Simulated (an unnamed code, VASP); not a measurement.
**ZnSe (Stilleite): VASP beside the unnamed code**

Wanted: the spread between two codes on one cell, functional and k mesh. The two relaxations start from unlike cells of this crystal (the structure described is the unnamed code's start), so only their ends are compared.

Main program and level: unnamed code; plane waves, with VASP 6.6.1 beside it; PBE.

## (1) Starting point

The structure is cubic, space group F-43m (No. 216). Conventional cell: a = 5.567 Å, b = 5.567 Å, c = 5.567 Å, α = 90.00°, β = 90.00°, γ = 90.00°. Nearest to Zn lie 4 Se at 2.41 Å. Se has 4 Zn at 2.41 Å nearest. Farther neighbours and most contacts between anions are not listed.

Coordinates:

```
Zn Se
1.0
     0.00000    2.78368    2.78368
     2.78368    0.00000    2.78368
     2.78368    2.78368    0.00000
Zn Se
1 1
Direct
  0.00000 0.00000 0.00000
  0.25000 0.25000 0.25000
```

## (2) VASP: relaxation of cell and atoms, PBE

The relaxed volume is the usual yardstick between codes: in a stiff, nearly cubic crystal its relative difference is about their pressure difference at one cell divided by the bulk modulus.

Lines of VASP's logs that name or quote its potential files are left out.

File INCAR:

```
SYSTEM = ZnSe
PREC = Accurate
ENCUT = 500
EDIFF = 1E-07
NELM = 120
ISMEAR = 0
SIGMA = 0.01
LREAL = .FALSE.
ALGO = Normal
GGA = PE
NBANDS = 15
LORBIT = 11
LWAVE = .FALSE.
LCHARG = .FALSE.
ISIF = 3
IBRION = 2
NSW = 80
EDIFFG = -0.005
LASPH = .TRUE.
GGA_COMPAT = .FALSE.
NELMIN = 4
EFERMI = MIDGAP
KPAR = 2
```

File POSCAR:

```
ZnSe
1.0
    0.0000000000      2.8687780944      2.8687780944
    2.8687780944      0.0000000000      2.8687780944
    2.8687780944      2.8687780944      0.0000000000
Zn Se
1 1
Direct
    0.0000000000      0.0000000000      0.0000000000
    0.2500000898      0.2500000898      0.2500000898
```

File KPOINTS:

```
Automatic mesh
0
Gamma
12 12 12
0 0 0
```

The projector-augmented-wave data sets are Zn and Se (PBE family, release 64).

Launch:

```sh
$ mpirun -np 2 vasp_std
```

Numbers of over 12 decimals in the logs are rounded to 6 here.

The log of the run:

```text
[banner, memory and clock lines left out]
running    2 mpi-ranks, on    1 nodes
 distrk:  each k-point on    1 cores,    2 groups
 distr:  one band on    1 cores,    1 groups

 POSCAR found type information on POSCAR ZnSe
 POSCAR found :  2 types and       2 ions
 LDA part: xc-table for (Slater+PW92), standard interpolation
 POSCAR, INCAR and KPOINTS ok, starting setup
 FFT: planning ... GRIDC
 FFT: planning ... GRID_SOFT
 FFT: planning ... GRID
 WAVECAR not read
 entering main loop
       N       E                     dE             d eps       ncg     rms          rms(c)
DAV:   1     0.866193139881E+02    0.86619E+02   -0.86452E+03  2160   0.132E+03
DAV:   2    -0.762135787038E+00   -0.87381E+02   -0.82108E+02  2426   0.256E+02
DAV:   3    -0.627665786224E+01   -0.55145E+01   -0.54919E+01  2650   0.637E+01
DAV:   4    -0.632255723648E+01   -0.45899E-01   -0.45892E-01  2657   0.627E+00
DAV:   5    -0.632278057147E+01   -0.22333E-03   -0.22333E-03  2685   0.396E-01    0.445E+00
DAV:   6    -0.605069546195E+01    0.27209E+00   -0.56973E-01  3184   0.247E+01    0.342E+00
DAV:   7    -0.603289039257E+01    0.17805E-01   -0.15714E-01  2377   0.366E+00    0.146E+00
DAV:   8    -0.603280808613E+01    0.82306E-04   -0.43976E-03  2711   0.629E-01    0.437E-01
DAV:   9    -0.603308305458E+01   -0.27497E-03   -0.10819E-03  2468   0.255E-01    0.689E-02
DAV:  10    -0.603318066649E+01   -0.97612E-04   -0.14408E-04  2665   0.947E-02    0.175E-02
DAV:  11    -0.603318736611E+01   -0.66996E-05   -0.28361E-05  2377   0.381E-02    0.534E-03
DAV:  12    -0.603318856724E+01   -0.12011E-05   -0.27213E-06  2706   0.991E-03    0.335E-03
DAV:  13    -0.603318864445E+01   -0.77207E-07   -0.57913E-07  2398   0.614E-03
   1 F= -.60331886E+01 E0= -.60331886E+01  d E =-.603319E+01
 curvature:   0.00 expect dE= 0.000E+00 dE for cont linesearch  0.000E+00
 trial: gam= 0.00000 g(F)=  0.347E-41 g(S)=  0.257E-04 ort = 0.000E+00 (trialstep = 0.100E+01)
 search vector abs. value=  0.257E-04
 bond charge predicted
       N       E                     dE             d eps       ncg     rms          rms(c)
DAV:   1    -0.603354501357E+01   -0.35645E-03   -0.41646E-03  2706   0.124E+00    0.132E-01
DAV:   2    -0.603324271358E+01    0.30230E-03   -0.94895E-04  2664   0.783E-01    0.482E-02
DAV:   3    -0.603320500072E+01    0.37713E-04   -0.33979E-05  2370   0.488E-02    0.230E-02
DAV:   4    -0.603319552700E+01    0.94737E-05   -0.50433E-06  2678   0.267E-02    0.907E-03
DAV:   5    -0.603319423334E+01    0.12937E-05   -0.12969E-06  3030   0.185E-02    0.830E-04
DAV:   6    -0.603319428348E+01   -0.50143E-07   -0.31888E-07  1908   0.673E-03
   2 F= -.60331943E+01 E0= -.60331943E+01  d E =-.563903E-05
 trial-energy change:   -0.000006  1 .order   -0.000011   -0.000026    0.000004
 step:   0.6158(harm=  0.8648)  dis= 0.00000  next Energy=    -6.033195 (dE=-0.671E-05)
 reached required accuracy - stopping structural energy minimisation
```

OUTCAR, selected parts (step 2):

```text
ion  position               nearest neighbor table
   1  0.000  0.000  0.000-   2 2.48   2 2.48   2 2.48   2 2.48
   2  0.250  0.250  0.250-   1 2.48   1 2.48   1 2.48   1 2.48

  LATTYP: Found a face centered cubic cell.
 ALAT       =     5.7375561888

 Subroutine GETGRP returns: Found 24 space group operations
 (whereof 24 operations were pure point group operations)

The static configuration has the point symmetry T_d .

 Found     72 irreducible k-points:

   k-points           NKPTS =     72   k-points in BZ     NKDIM =     72   number of bands    NBANDS=     15

   dimension x,y,z NGX =    30 NGY =   30 NGZ =   30
   dimension x,y,z NGXF=    60 NGYF=   60 NGZF=   60

   ENCUT  =  500.0 eV  36.75 Ry    6.06 a.u.   7.40  7.40  7.40*2*pi/ulx,y,z

   NELECT =      18.0000    total number of electrons

 k-points in reciprocal lattice and weights: Automatic mesh
   0.00000000  0.00000000  0.00000000       0.001
   0.08333333  0.00000000  0.00000000       0.005
   0.16666667  0.00000000  0.00000000       0.005
   0.25000000  0.00000000  0.00000000       0.005
   0.33333333  0.00000000  0.00000000       0.005
   0.41666667  0.00000000  0.00000000       0.005
   0.50000000  0.00000000  0.00000000       0.002
   0.08333333  0.08333333  0.00000000       0.003
   0.16666667  0.08333333  0.00000000       0.014
[...]
-0.33333333  0.50000000  0.16666667       0.007
  -0.25000000  0.50000000  0.25000000       0.003

 average (electrostatic) potential at core
       1 -37.3283       2 -56.2158

 E-fermi :   1.8620

 k-point     1 :       0.0000    0.0000    0.0000
  band No.  band energies     occupation
    ...
      5      -4.7852      2.00000
      6      -4.7852      2.00000
      7       1.2926      2.00000
      8       1.2926      2.00000
      9       1.2926      2.00000
     10       2.4314      0.00000
     11       7.1035      0.00000
     12       7.1035      0.00000
     13       7.1035      0.00000
     14      11.0739      0.00000
    ...

 k-point     2 :       0.0833    0.0000    0.0000
  band No.  band energies     occupation
    ...
      5      -4.7858      2.00000
      6      -4.7858      2.00000
      7       0.5521      2.00000
      8       1.2265      2.00000
      9       1.2265      2.00000
     10       3.0496      0.00000
     11       7.0276      0.00000
     12       7.2191      0.00000
     13       7.2191      0.00000
     14      11.5189      0.00000
    ...

 k-point     3 :       0.1667    0.0000    0.0000
  band No.  band energies     occupation
    ...
      5      -4.7866      2.00000
      6      -4.7866      2.00000
      7      -0.5676      2.00000
      8       1.0571      2.00000
      9       1.0571      2.00000
     10       3.7125      0.00000
     11       7.1244      0.00000
     12       7.4868      0.00000
     13       7.4868      0.00000
     14      11.7124      0.00000
    ...

  Total       -0.0029495     -0.0029495     -0.0029495      0.0000000      0.0000000     -0.0000000
  in kB       -0.0999418     -0.0999418     -0.0999418      0.0000000      0.0000000     -0.0000000
  external PRESSURE =      -0.0999418 kB  Pullay stress =       0.0000000 kB

  energy-cutoff  :      500.00
  volume of cell :       47.28
      direct lattice vectors                 reciprocal lattice vectors
     0.000000000  2.870083399  2.870083399    -0.174210965  0.174210965  0.174210965
     2.870083399  0.000000000  2.870083399     0.174210965 -0.174210965  0.174210965
     2.870083399  2.870083399  0.000000000     0.174210965  0.174210965 -0.174210965

 POSITION                                       TOTAL-FORCE (eV/Angst)
 -----------------------------------------------------------------------------------
      5.74017      2.87008      2.87008        -0.000000     -0.000000      0.000000
      1.43504      1.43504      1.43504         0.000000      0.000000     -0.000000
 -----------------------------------------------------------------------------------
    total drift:                               -0.000164     -0.000164     -0.000165

  FREE ENERGIE OF THE ION-ELECTRON SYSTEM (eV)
  ---------------------------------------------------
  free  energy   TOTEN  =        -6.0331942835 eV

  energy  without entropy=       -6.0331942835  energy(sigma->0) =       -6.03319428

 reached required accuracy - stopping structural energy minimisation

 total charge
# of ion       s       p       d       tot
------------------------------------------
    1        0.526   0.418   9.783  10.727
    2        1.438   2.407   0.027   3.872
--------------------------------------------------
tot          1.964   2.825   9.810  14.599

[... 3 further parts left out ...]
```

The run keeps the 24 symmetry operations of its start, so it cannot find a distortion of lower symmetry.

## (3) the unnamed code: relaxation of cell and atoms, PBE

The unnamed code runs on its PAW soft_1 files.

Its own start cell and the same functional and mesh now go to the unnamed code, which takes its cutoff from its data sets.

File input.yaml:

```yaml
crystal:
  lattice:
    - [0.0, 2.7836753916, 2.7836753916]
    - [2.7836753916, 0.0, 2.7836753916]
    - [2.7836753916, 2.7836753916, 0.0]
  atoms:
    - { symbol: Zn, position: [0.0, 0.0, 0.0] }
    - { symbol: Se, position: [0.25, 0.25, 0.25] }
kpoints:
  mp_grid: { grid: [12, 12, 12] }
hamiltonian:
  xc: pbe
  pseudopotentials: { kind: paw, paw: { folder: soft_1 } }
scf:
  occupations: { method: fixed }
output:
  forces: true
  stress: true
  eigenvalues: true
relax:
  adjacent_minimum: "off"
  f_tol: 0.001
  max_steps: 60
  cell: { stress_tol: 0.01 }
```

Launch:

```sh
$ dft run input.yaml --threads 4 --pin off --max-ram 16384MiB --backend cpu --events-out ev --progress --plain --runs-dir out
```

The log of the run:

```text
Engine: dft, aarch64-unknown-linux-gnu
Pseudopotentials: kind: paw
Pseudopotential: Zn, paw, valence charge 12, recommended cutoff 420 eV (normal), soft_1/Zn.paw
Pseudopotential: Se, paw, valence charge 16, recommended cutoff 420 eV (normal), soft_1/Se.paw
Functional definition: PBE
  parameter kappa = 0.804
  parameter beta = 0.066725
  exchange = pbe_x(kappa = kappa, mu = beta*pi^2/3)
  correlation = pbe_c(beta = beta)
Crystal: 2 atoms, lattice volume = 43.141 Å³
Basis set: ecut = 420 eV, 869 PW (Γ), exchange–correlation on 54×54×54 points (8 copies of the dense FFT grid, shifted against one another)
Bands: 18, of which v1, the nominal top of the filled ones, is band 14 counted from 1 (13 counted from 0)
Symmetry: 24 space group operations
Space group: F-43m (ITA 216), of the structure as read, at distance tolerance 3.5e-5 Å
k-points: 72 of 1728 (time reversal used)
Non-local potential: Zn, projectors of the file, l = 0: 2, l = 1: 2, l = 2: 3, l = 3: 1
Non-local potential: Se, projectors of the file, l = 0: 2, l = 1: 2, l = 2: 3, l = 3: 1
PAW form: soft (Blöchl's): semilocal exchange-correlation on the pseudo side does not see the compensation charge
PAW one-centre angular grid: Zn, 590 points (default); XC on 64 Gauss nodes
PAW one-centre angular grid: Se, 590 points (default); XC on 64 Gauss nodes
Initial density: superposition of atomic densities (chi_scale 0.1, normalization cell, long waves kept (reshape's long-wave potential 0.00 eV rms))
Initial wavefunctions: pseudopotential atomic-orbital guess
Functional: x = pbe(κ = 0.804, μ = 0.219515), c = pbe(β = 0.066725)
SCF iter   1: F=—  HF=-8789.800145 eV  |F-HF|=—  |Δ(HF+E_count)|=         —  Δρ=6.21e-2  dr2=1.02e0  ethr=3.10e-3  ⟨swp⟩=4.4  Hψ=6229  notcnv=0  defer=112
preconditioner: auto → none  [insulator: Δε(μ)=1.416 eV  Ē_g=13.042 eV  n_scr=14 (ndim 8)  ℏωp=24.0 eV  f_vac=0.036  ε∞_Penn≈4.4]
SCF iter   2: F=—  HF=-8789.566827 eV  |F-HF|=—  |Δ(HF+E_count)|=   2.33e-1  Δρ=2.66e-2  dr2=1.94e-1  ethr=3.10e-3  ⟨swp⟩=3.0  Hψ=2855  notcnv=0  defer=120
SCF iter   3: F=—  HF=-8789.484423 eV  |F-HF|=—  |Δ(HF+E_count)|=   8.24e-2  Δρ=1.27e-2  dr2=3.66e-2  ethr=6.93e-4  ⟨swp⟩=2.0  Hψ=2597  notcnv=0  defer=131
SCF iter   4: F=—  HF=-8789.478815 eV  |F-HF|=—  |Δ(HF+E_count)|=   5.61e-3  Δρ=2.80e-3  dr2=1.93e-3  ethr=1.31e-4  ⟨swp⟩=2.1  Hψ=2547  notcnv=0  defer=135
SCF iter   5: F=—  HF=-8789.479213 eV  |F-HF|=—  |Δ(HF+E_count)|=   3.98e-4  Δρ=9.80e-4  dr2=2.82e-4  ethr=6.90e-6  ⟨swp⟩=2.3  Hψ=2184  notcnv=0  defer=138
SCF iter   6: F=—  HF=-8789.479276 eV  |F-HF|=—  |Δ(HF+E_count)|=   6.33e-5  Δρ=7.77e-5  dr2=1.91e-6  ethr=1.01e-6  ⟨swp⟩=2.0  Hψ=2454  notcnv=0  defer=138
SCF iter   7: F=—  HF=-8789.479276 eV  |F-HF|=—  |Δ(HF+E_count)|=   7.70e-7  Δρ=2.60e-5  dr2=3.26e-7  ethr=6.81e-9  ⟨swp⟩=2.0  Hψ=2304  notcnv=0  defer=30
SCF iter   8: F=-8789.479275 eV  HF=-8789.479275 eV  |F-HF|=2.49e-8  |Δ(HF+E_count)|=   6.49e-8  Δρ=1.18e-5  dr2=3.28e-8  ethr=3.57e-10  ⟨swp⟩=7.0  Hψ=7173  notcnv=0
SCF 1 converged in 8 iterations: F = -8789.479275 eV  dr2 = 3.28e-8
  greatest PAW one-centre occupation: 1.000 electrons in one spin orbital (limit 2), on the Se atom at site 1 (counted from 0), in its partial waves of l = 2
relax step   1: F+E_penalty+E_count = -8789.47927543 eV  Δ(F+E_penalty+E_count) = +0.000e0 eV  max|allowed force component| = 9.888e-17 eV/Å  Δτ_max = 0.0000 Å  P = +6.083 GPa  Ω = 43.141 Å³  (8 SCF iters, dr2 threshold 1.00e-7 eV, accepted)
[...]
relax step   6: F+E_penalty+E_count = -8789.54864761 eV  Δ(F+E_penalty+E_count) = -1.449e-3 eV  max|allowed force component| = 2.862e-17 eV/Å  Δτ_max = 0.0000 Å  P = -0.011 GPa  Ω = 47.113 Å³  stress off target by 1.13e-2 GPa  SCF on the basis re-selected at this cell (its energy is not comparable with the rows above)  (9 SCF iters)
[...]
relax step   7: F+E_penalty+E_count = -8789.54865168 eV  Δ(F+E_penalty+E_count) = -4.069e-6 eV  max|allowed force component| = 1.901e-17 eV/Å  Δτ_max = 0.0000 Å  P = -0.000 GPa  Ω = 47.104 Å³  energy of the carried Pulay correction = +3.735e-6 eV  (4 SCF iters, dr2 threshold 3.22e-10 eV, accepted)
[...]
relax step   8: F+E_penalty+E_count = -8789.54865002 eV  Δ(F+E_penalty+E_count) = +1.656e-6 eV  max|allowed force component| = 1.879e-17 eV/Å  Δτ_max = 0.0000 Å  P = -0.000 GPa  Ω = 47.104 Å³  stress off target by 1.84e-5 GPa  SCF on the basis re-selected at this cell (its energy is not comparable with the rows above)  (6 SCF iters)
basis re-selected at this cell: Δ(F+E_penalty+E_count) = +1.656e-6 eV, ΔP = -0.000 GPa vs the last step (what re-selecting the basis moved, of the pressure what is left beyond the Pulay correction that the steps carried, after the strain that the cell walked since its last selection, with what the two solves' SCF thresholds leave and, on support functions, any second-order correction that the steps lacked; it is no m [...]
SCF converged after 6 iterations
Free energy (F): -8789.548650 eV
Harris-Foulkes:  -8789.548650 eV  (|F-HF|=3.64e-12)
Internal energy: -8789.548650 eV  (E = F + TS)
E sigma→0 (E₀):  -8789.548650 eV
Fermi energy:    6.086895 eV
--- Per-component energies (eV) ---
  E_band       = -398.302099
  E_kinetic    = 257.367912
  E_local      = -4891.431808  (includes V_loc(G=0)·N_el)
  E_nonlocal   = 466.261866
  E_hartree    = 2259.633306
  E_xc         = -163.112661
  E_vxc        = -140.828523  (∫ρ·V_xc dr)
  E_paw        = -4028.301722  (= ΣΔE_a)
  E_vpaw       = -608.937532  (= ΣTr[D̂ρ^β])
  E_aug_tail   = -0.000622  (compensation charges beyond the density's cutoff)
  E_ewald      = -2689.964921
  E_smearing   = -0.000000  (= −TS)
  E_closure    = -0.000000  (closes the sum)
  Σ components = -8789.548650   (vs F -8789.548650, Δ=0.00e0)
--- Forces (eV/Å), atoms counted from 1 ---
  atom   1  Zn     0.00000000     0.00000000    -0.00000000
  atom   2  Se    -0.00000000    -0.00000000     0.00000000
  max |Σ_I F_I| component: 3.64e-17 eV/Å
--- Stress (GPa, compression-positive) ---
       -0.000018      -0.000000       0.000000
       -0.000000      -0.000018       0.000000
       -0.000000       0.000000      -0.000018
  P = ⅓ Tr σ = -0.0000 GPa (-0.000 kbar)
--- Band table (eV; the first three rows and the last of 72) ---
  k-point 0: bands = [... 10 lower, 0.0039, 6.0869, 6.0869, 6.0869, 7.2364, 11.9047, 11.9047, 11.9047]
  k-point 1: bands = [... 10 lower, 0.0033, 5.3468, 6.0203, 6.0203, 7.8530, 11.8272, 12.0208, 12.0208]
  k-point 2: bands = [... 10 lower, 0.0025, 4.2242, 5.8498, 5.8498, 8.5153, 11.9223, 12.2896, 12.2896]
  k-point 71: bands = [... 10 lower, 0.2776, 1.5668, 3.4648, 3.5819, 11.4725, 11.5707, 12.9783, 13.8030]
--- Relaxed structure (6 steps of the walk, 6 accepted, 2 SCFs on fresh bases) ---
  F+E_penalty+E_count = -8789.54865002 eV   max|allowed force component| = 1.879e-17 eV/Å   (the final SCF, on the basis selected at the relaxed cell)
  cell:  # Å, volume = 47.1038 Å³
    - [0, 2.866434, 2.866434]
    - [2.866434, 0, 2.866434]
    - [2.866434, 2.866434, 0]
  atoms:
    - { symbol: Zn, position: [0, 0, 0] }
    - { symbol: Se, position: [0.25, 0.25, 0.25] }
```

Run time: 15 s. Hardware: 4 threads of Arm Neoverse V1, shared host; peak memory 0.43 GiB.

## (4) Differences

Known differences besides the potentials themselves: fixed occupations in the unnamed code, narrow Gaussian smearing in VASP; the data sets hold 28 valence electrons in the unnamed code (on its PAW soft_1 files) and 18 in VASP; the cutoff is 420 eV in the unnamed code and 500 eV in VASP; the unnamed code adds a Pulay correction to the stress that steers its cell, VASP none. Total energies have different zeros and are not compared.

Both answers:

```
                                         quantity  unnamed  VASP  difference
                                      volume (Å³)   47.10  47.28     -0.38 %
edge a after relaxation, in the typed setting (Å)   4.054  4.059     -0.13 %
```

## (5) What came out

* difference in volume (relaxation of cell and atoms, PBE): -0.38 %

**Reading.** The difference in volume is -0.38 % (relaxation of cell and atoms, PBE), within the 1.2 % picked in this series as the mark of a large difference, as far as the stopping tolerances let one tell. The data sets hold unlike numbers of valence electrons (28 in the unnamed code and 18 in VASP), so part of the differences may come from the potentials. 2 further pairs of this series are not shown here. Such differences can come from data sets, numerical settings and the points named under the comparisons, not from the functional's error against experiment.

[Lines on the potential files, build, host, timing and source positions are cut from VASP's logs without a mark.]

[Logs are printed without paths, hosts, clocks, repeated set-up lines and the standing remarks that a program may print on its own settings, such as how far it seeks lower states.]

[Hosts, paths, dates, database ids (printed as entryN), source tags and the programs' standing remarks are cut or masked in the printed files.]

[VASP runs that did not converge can be left out without a line of their own.]
